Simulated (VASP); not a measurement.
# OsRu (P-6m2) in VASP: single point with PBEsol

Aim: the single point of OsRu with PBEsol.

Program: VASP 6.6.1. These are calculated values, not measurements. Logs are shortened: lines on timing, memory, paths and dates and some standing lists are left out, and cuts for length are marked.

### 1 The cell of the first run

The structure is hexagonal, space group P-6m2 (No. 187). The conventional cell has a = 2.727 Å, b = 2.727 Å, c = 4.300 Å, α = 90.00°, β = 90.00°, γ = 120.00°. Ru (site symmetry -6m2) has 6 Os at 2.66 Å and 6 Ru at 2.73 Å within 3.5 Å. Os (site symmetry -6m2) has 6 Ru at 2.66 Å and 6 Os at 2.73 Å within 3.5 Å.

### 2 Single point, PBEsol

INCAR

```
PREC     = Accurate       # precision mode
ENCUT    = 520            # plane-wave cutoff, eV
EDIFF    = 1E-7           # SCF threshold, eV
ISMEAR   = 1              # smearing method
SIGMA    = 0.15           # smearing width, eV
LREAL    = F              # projectors in reciprocal space
LASPH    = T              # aspherical terms in the spheres
NELM     = 80             # most SCF steps
ALGO     = Normal         # electronic algorithm
ISIF     = 2              # what is computed and relaxed
LWAVE    = F              # write WAVECAR
LCHARG   = F              # write CHGCAR
GGA      = PS             # functional
NBANDS   = 18             # bands
```

KPOINTS

```
Automatic mesh
0
Gamma
  14 14 8
```

POSCAR

```
OsRu
1.0
    2.7270100000      0.0000000000      0.0000000000
   -1.3635050000      2.3616600000      0.0000000000
    0.0000000000      0.0000000000      4.3003200000
Ru Os
1 1
Direct
    0.3333333333      0.6666666667      0.0000000000
    0.6666666667      0.3333333333      0.5000000000
```

Potentials or basis: VASP PAW PBE potentials, release 64 (Ru_pv, Os).

On the command line:

```sh
cat potpaw_PBE.64/Ru_pv/POTCAR potpaw_PBE.64/Os/POTCAR > POTCAR
mpirun -np 1 vasp_std > vasp.out
```

OUTCAR:

```text
PREC = Accurate
   ENCUT = 520
   EDIFF = 1E-7
   ISMEAR = 1
   LREAL = F
   LASPH = T
   NELM = 80
   ISIF = 2
   GGA = PS

 ion  position               nearest neighbor table
   1  0.333  0.667  0.000-   2 2.66   2 2.66   2 2.66   2 2.66   2 2.66   2 2.66
   2  0.667  0.333  0.500-   1 2.66   1 2.66   1 2.66   1 2.66   1 2.66   1 2.66

  LATTYP: Found a hexagonal cell.
 ALAT       =     2.7270100000
 C/A-ratio  =     1.5769359115

  Lattice vectors:

 A1 = (   2.7270100000,   0.0000000000,   0.0000000000)
 A2 = (  -1.3635050000,   2.3616600000,   0.0000000000)
 A3 = (   0.0000000000,   0.0000000000,   4.3003200000)

Analysis of symmetry for initial positions (statically):
=====================================================================
 Subroutine PRICEL returns:
 Original cell was already a primitive cell.

 Routine SETGRP: Setting up the symmetry group for a
 hexagonal supercell.

 Subroutine GETGRP returns: Found 12 space group operations
 (whereof 12 operations were pure point group operations)
 out of a pool of 24 trial point group operations.

The static configuration has the point symmetry D_3h.

Analysis of symmetry for dynamics (positions and initial velocities):
=====================================================================
 Subroutine PRICEL returns:
 Original cell was already a primitive cell.

 Routine SETGRP: Setting up the symmetry group for a
 hexagonal supercell.

 Subroutine GETGRP returns: Found 12 space group operations
 (whereof 12 operations were pure point group operations)
 out of a pool of 24 trial point group operations.

The dynamic configuration has the point symmetry D_3h.

 Subroutine INISYM returns: Found 12 space group operations
 (whereof 12 operations are pure point group operations),
 and found     1 'primitive' translations

----------------------------------------------------------------------------------------

                                     Primitive cell

  volume of cell :      27.6952

  direct lattice vectors                    reciprocal lattice vectors
     2.727010000  0.000000000  0.000000000     0.366701992  0.211715488  0.000000000
    -1.363505000  2.361660000  0.000000000     0.000000000  0.423430977  0.000000000
     0.000000000  0.000000000  4.300320000     0.000000000  0.000000000  0.232540834

  length of vectors
     2.727010000  2.727010055  4.300320000     0.423430985  0.423430977  0.232540834

  position of ions in fractional coordinates (direct lattice)
     0.333333333  0.666666667  0.000000000
     0.666666667  0.333333333  0.500000000

  ion indices of the primitive-cell ions
   primitive index   ion index
                 1           1
                 2           2

----------------------------------------------------------------------------------------

 KPOINTS: Automatic mesh

Automatic generation of k-mesh.
 Grid dimensions read from file:
 generate k-points for:   14   14    8

 Generating k-lattice:

  Cartesian coordinates                     Fractional coordinates (reciprocal lattice)
     0.026192999  0.015122535  0.000000000     0.071428571  0.000000000  0.000000000
     0.000000000  0.030245070  0.000000000     0.000000000  0.071428571  0.000000000
     0.000000000  0.000000000  0.029067604     0.000000000  0.000000000  0.125000000

  Length of vectors
     0.030245070  0.030245070  0.029067604

  Shift w.r.t. Gamma in fractional coordinates (k-lattice)
     0.000000000  0.000000000  0.000000000

 Subroutine IBZKPT returns following result:
 ===========================================

 Found    120 irreducible k-points:

 Following reciprocal coordinates:
            Coordinates               Weight
  0.000000  0.000000  0.000000      1.000000
  0.071429  0.000000  0.000000      6.000000
  0.142857  0.000000  0.000000      6.000000
  0.214286  0.000000  0.000000      6.000000
  0.285714  0.000000  0.000000      6.000000
  0.357143  0.000000  0.000000      6.000000
[... 16 lines left out ...]
  0.285714  0.285714  0.000000      6.000000
  0.357143  0.285714  0.000000      6.000000
 [... further k-points ...]
   k-points           NKPTS =    120   k-points in BZ     NKDIM =    120   number of bands    NBANDS=     18
   number of dos      NEDOS =    301   number of ions     NIONS =      2
   total plane-waves  NPLWV =  12800
   dimension x,y,z NGX =    20 NGY =   20 NGZ =   32
   dimension x,y,z NGXF=    40 NGYF=   40 NGZF=   64
   ions per type =               1   1
   NGX,Y,Z   is equivalent  to a cutoff of  12.19, 12.19, 12.37 a.u.
   NGXF,Y,Z  is equivalent  to a cutoff of  24.39, 24.39, 24.74 a.u.
 SYSTEM =  unknown system
   PREC   = accura    normal or accurate (medium, high low for compatibility)
   ISTART =      0    job   : 0-new  1-cont  2-samecut
   ICHARG =      2    charge: 1-file 2-atom 10-const
   ISPIN  =      1    spin polarized calculation?
   LNONCOLLINEAR =      F non collinear calculations
   LSORBIT =      F    spin-orbit coupling
   LASPH  =      T    aspherical Exc in radial PAW
   ENCUT  =  520.0 eV  38.22 Ry    6.18 a.u.   5.07  5.07  8.00*2*pi/ulx,y,z
   NELM   =     80;   NELMIN=  2; NELMDL= -5     # of ELM steps
   EDIFF  = 0.1E-06   stopping-criterion for ELM
   LREAL  =      F    real-space projection
   EDIFFG = 0.1E-05   stopping-criterion for IOM
   NSW    =      0    number of steps for IOM
   IBRION =     -1    ionic relax: 0-MD 1-quasi-New 2-CG
   NFREE  =      0    steps in history (QN), initial steepest desc. (CG)
   ISIF   =      2    stress and relaxation
   ISYM   =      2    0-nonsym 1-usesym 2-fastsym
   POTIM  = 0.5000    time-step for ionic-motion
   TEBEG  =    0.0;   TEEND  =   0.0 temperature during run
   PSTRESS=    0.0 pullay stress
   NELECT =      22.0000    total number of electrons
   NUPDOWN=      -1.0000    fix difference up-down
   EMIN   =  10.00;   EMAX   =-10.00  energy-range for DOS
   EFERMI =   0.00;   METHOD = LEGACY
   ISMEAR =     1;   SIGMA  =   0.15  broadening in eV -4-tet -1-fermi 0-gaus
   EFERMI_NEDOS =   21; number of points for ismear=-14 and -15
   IALGO  =     38    algorithm
   IMIX   =      4    mixing-type and parameters
     AMIX     =   0.40;   BMIX     =  1.00
     AMIX_MAG =   1.60;   BMIX_MAG =  1.00
  volume/ion in A,a.u.               =      13.85        93.45
  Fermi-wavevector in a.u.,A,eV,Ry     =   1.516168  2.865143 31.276617  2.298767
  Thomas-Fermi vector in A             =   2.625594
   LORBIT       =      0    0 simple, 1 ext, 2 COOP (PROOUT), +10 PAW based schemes
   GGA     = PS    functional components
   LHFCALC =     F    Hartree Fock is set to
   AEXX    =    0.0000 exact exchange contribution
   IVDW    =     0    specifies the selected vdW correction
   LEPSILON=     F    determine dielectric tensor
   LRPA    =     F    only Hartree local field effects (RPA)
 non-spin polarized calculation
 Methfessel and Paxton  Order N= 1 SIGMA  =   0.15
  energy-cutoff  :      520.00
  volume of cell :       27.70
 maximum number of plane-waves:       762
   NGX = 11   NGY = 11   NGZ = 15

 number of electron      22.0000006 magnetization

 Free energy of the ion-electron system (eV)
  ---------------------------------------------------
  ext. energy  EPLUGINS =         0.00000000
  ---------------------------------------------------
  free energy    TOTEN  =       -22.41675089 eV

  energy without entropy =      -22.41392888  energy(sigma->0) =      -22.41581022

 E-fermi :  10.8883     XC(G=0): -14.1904

 val. band max:       10.8805575852   @ k =   0.1429   0.1429   0.1250
 cond. band min:      10.9095404388   @ k =   0.2857   0.1429   0.1250
 fundamental gap:      0.0289828536
 Fermi energy:        10.8882997457

 k-point     1 :       0.0000    0.0000    0.0000
  band No.  band energies     occupation
      1     -32.2434      2.00000
      2     -31.7798      2.00000
      3     -31.7798      2.00000
      4       1.1249      2.00000
      5       4.0964      2.00000
      6       8.0586      2.00000
[... 10 lines left out ...]
     17      21.1217      0.00000
     18      25.3636      0.00000

 k-point     2 :       0.0714    0.0000    0.0000
  band No.  band energies     occupation
      1     -32.2393      2.00000
      2     -31.8152      2.00000
      3     -31.7880      2.00000
      4       1.3299      2.00000
      5       4.2508      2.00000
      6       7.6959      2.00000
[... 10 lines left out ...]
     17      21.1208      0.00000
     18      25.7451      0.00000

 k-point     3 :       0.1429    0.0000    0.0000
  band No.  band energies     occupation
      1     -32.2279      2.00000
      2     -31.9138      2.00000
      3     -31.8110      2.00000
      4       1.9118      2.00000
      5       4.6501      2.00000
      6       7.1926      2.00000
[... 10 lines left out ...]
     17      21.1183      0.00000
     18      26.5977      0.00000

 k-point     4 :       0.2143    0.0000    0.0000
  band No.  band energies     occupation
      1     -32.2113      2.00000
      2     -32.0543      2.00000
      3     -31.8440      2.00000
      4       2.7552      2.00000
      5       5.0367      2.00000
      6       6.8661      2.00000
[... 10 lines left out ...]
     17      21.1151      0.00000
     18      26.0416      0.00000

 k-point     5 :       0.2857    0.0000    0.0000
  band No.  band energies     occupation
      1     -32.2078      2.00000
      2     -32.1928      2.00000
      3     -31.8805      2.00000
      4       3.6040      2.00000
      5       5.0442      2.00000
      6       6.2586      2.00000
[... 10 lines left out ...]
     17      21.1121      0.00000
     18      23.7074      0.00000

 k-point     6 :       0.3571    0.0000    0.0000
  band No.  band energies     occupation
      1     -32.3440      2.00000
      2     -32.1761      2.00000
      3     -31.9132      2.00000
      4       4.0439      2.00000
      5       4.9232      2.00000
      6       5.5311      2.00000
[... 307 lines left out ...]
 k-point    21 :       0.2857    0.2143    0.0000
  band No.  band energies     occupation
      1     -32.3508      2.00000
      2     -32.1603      2.00000
      3     -32.0693      2.00000
      4       5.1416      2.00000
      5       5.3095      2.00000
      6       5.7424      2.00000
[... 10 lines left out ...]
     17      21.1013      0.00000
     18      21.7423      0.00000

 k-point    22 :       0.3571    0.2143    0.0000
  band No.  band energies     occupation
      1     -32.3748      2.00000
      2     -32.1539      2.00000
      3     -32.1091      2.00000
      4       4.9293      2.00000
      5       5.2699      2.00000
      6       5.7329      2.00000
[... 10 lines left out ...]
     17      21.1072      0.00000
     18      22.6732      0.00000

 k-point    23 :       0.2857    0.2857    0.0000
  band No.  band energies     occupation
      1     -32.3360      2.00000
      2     -32.1583      2.00000
      3     -32.1530      2.00000
      4       4.9366      2.00000
      5       5.6767      2.00000
      6       6.0640      2.00000
[... 10 lines left out ...]
     17      21.1074      0.00000
     18      23.0143      0.00000

 k-point    24 :       0.3571    0.2857    0.0000
  band No.  band energies     occupation
      1     -32.3131      2.00000
      2     -32.2078      2.00000
      3     -32.1503      2.00000
      4       4.8647      2.00000
      5       5.8260      2.00000
      6       6.0419      2.00000
[... 10 lines left out ...]
     17      21.1078      0.00000
     18      24.2017      0.00000

 [... further k-points ...]
[... 5 lines left out ...]
  --------------------------------------------------------------------------------------
  -------------------------------------------------------------------------------------
  Total       -1.1169998     -1.1169998     -1.0212110      0.0000000     -0.0000000     -0.0000000
  in kB      -64.6187845    -64.6187880    -59.0773720      0.0000000     -0.0000000     -0.0000000
  external PRESSURE =     -62.7716482 kB  Pullay stress =       0.0000000 kB

 VOLUME and BASIS-vectors are now :
 -----------------------------------------------------------------------------
  energy-cutoff  :      520.00
  volume of cell :       27.70
      direct lattice vectors                 reciprocal lattice vectors
     2.727010000  0.000000000  0.000000000     0.366701992  0.211715488  0.000000000
    -1.363505000  2.361660000  0.000000000     0.000000000  0.423430977  0.000000000
     0.000000000  0.000000000  4.300320000     0.000000000  0.000000000  0.232540834

 POSITION                                       TOTAL-FORCE (eV/Angst)
 -----------------------------------------------------------------------------------
     -0.00000      1.57444      0.00000        -0.000000      0.000000      0.000000
      1.36351      0.78722      2.15016         0.000000     -0.000000      0.000000
 -----------------------------------------------------------------------------------
    total drift:                               -0.000000      0.000000     -0.000000

  FREE ENERGIE OF THE ION-ELECTRON SYSTEM (eV)
  ---------------------------------------------------
  free  energy   TOTEN  =       -22.4167508884 eV

  energy  without entropy=      -22.4139288814  energy(sigma->0) =      -22.41581022
```

Wall time 48 s (1 thread of Intel Xeon Platinum 8375C at 2.90GHz (Ice Lake), shared host); peak memory 0.18 GiB.

Results:

| Quantity | Value |
| --- | --- |
| Free energy | -22.4168 eV |
| Pressure | -6.3 GPa |
| Band gap on the k mesh | zero (band 11 reaches 12.29 eV, above the bottom of band 12 at 9.26 eV) |

Levels at points of the mesh, in eV from the Fermi level:
```tsv
k point	band 9	band 10	band 11	band 12	band 13	band 14
(0.00, 0.00, 0.00)	-2.04	-2.04	-1.50	-1.50	0.64	1.46
(0.50, 0.00, 0.00)	-2.29	-1.66	1.40	2.31	2.52	4.02
(0.00, 0.00, 0.50)	-3.08	-2.88	-2.88	0.46	0.46	0.98
(0.50, 0.00, 0.50)	-0.99	0.16	0.16	1.52	2.51	3.21
```

Caveat: the PAW data sets were made with another functional, which shifts forces and pressure a little; spin-orbit coupling is left out, which moves the levels of the heavy elements.
